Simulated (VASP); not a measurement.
Wanted: the native input for a VASP 6.6.1 run.

- Task: single point
- Functional: PBE
- Potentials or basis: VASP PAW PBE potentials, release 64 (Al, Si, Na_pv)
- Cutoff: 520 eV
- k mesh: 2 × 2 × 2
- Occupations: fermi-dirac, width 0.05 eV
- Spin: no spin polarisation
- Dipole correction: no
- Further INCAR settings: LREAL = Auto; ALGO = Fast; EDIFF = 1e-06; NBANDS = 72

The structure of Na8Al7Si8 (a cell with a defect) lies in POSCAR:

```
Na8Al7Si8
1.0
    8.1878860000      0.0000000000      0.0000000000
    0.0000000000      8.1878860000      0.0000000000
    0.0000000000      0.0000000000      7.3057320000
Al Si Na
7 8 8
Direct
    0.3758126334      0.1257362401     -0.0069394826
    0.1328598127      0.3827857398     -0.0008576827
    0.1328465003      0.8686669551     -0.0009882651
    0.8758875001      0.1253776616     -0.0009066853
    0.6186727563      0.3828167612     -0.0008435842
    0.8757735513      0.6253341827      0.0050164720
    0.6186775194      0.8685981949     -0.0009983941
    0.1265750402      0.1258388307      0.2062150651
    0.3757645136      0.3803500684      0.7881434742
    0.1300760660      0.6257879018      0.2101107733
    0.3757345913      0.8713759571      0.7879996145
    0.6252672546      0.1258456701      0.2061464888
    0.8757653685      0.3757221339      0.7919517168
    0.6214368397      0.6258035346      0.2101026974
    0.8757474151      0.8745057027      0.7919554125
    0.1301074539      0.1256341380      0.6310330026
    0.3758055498      0.3786557360      0.3605574363
    0.1285031326      0.6255524320      0.6376539681
    0.3758032293      0.8729824768      0.3604424581
    0.6214424578      0.1254997932      0.6310039843
    0.8758170302      0.3798405352      0.3671291255
    0.6231527894      0.6255240974      0.6375795061
    0.8758642951      0.8714143065      0.3670845030
```

One way to write it, as run:

INCAR

```
  PREC = Accurate
  ENCUT = 520
  EDIFF = 1E-6
  ISMEAR = -1
  SIGMA = 0.05
  LREAL = Auto
  LASPH = T
  NELM = 100
  ALGO = Fast
  ISIF = 2
  LWAVE = F
  LCHARG = T
  GGA = PE
  LELF = T
  LVHAR = T
  NBANDS = 72
```

KPOINTS

```
regular mesh
0
Gamma
  2 2 2
```

Potentials or basis: VASP PAW PBE potentials, release 64 (Al, Si, Na_pv).

Run with:

```sh
$ cat potpaw_PBE.64/Al/POTCAR potpaw_PBE.64/Si/POTCAR potpaw_PBE.64/Na_pv/POTCAR > POTCAR
$ mpirun -np 1 vasp_std > vasp.out
```

Results of the run:

The pressure is 0.3 GPa. The largest force is 0.011 eV/Å and the band gap on the k mesh is none (metal or under the smearing width).

Caveat: the k mesh is coarse (spacing up to 0.43 Å⁻¹), so the values aren't converged.

Run time: 8.1 min on 1 thread of Intel(R) Xeon(R) Platinum 8259CL CPU @ 2.50GHz (Skylake/Cascade Lake) (shared host), peak memory 0.58 GiB.
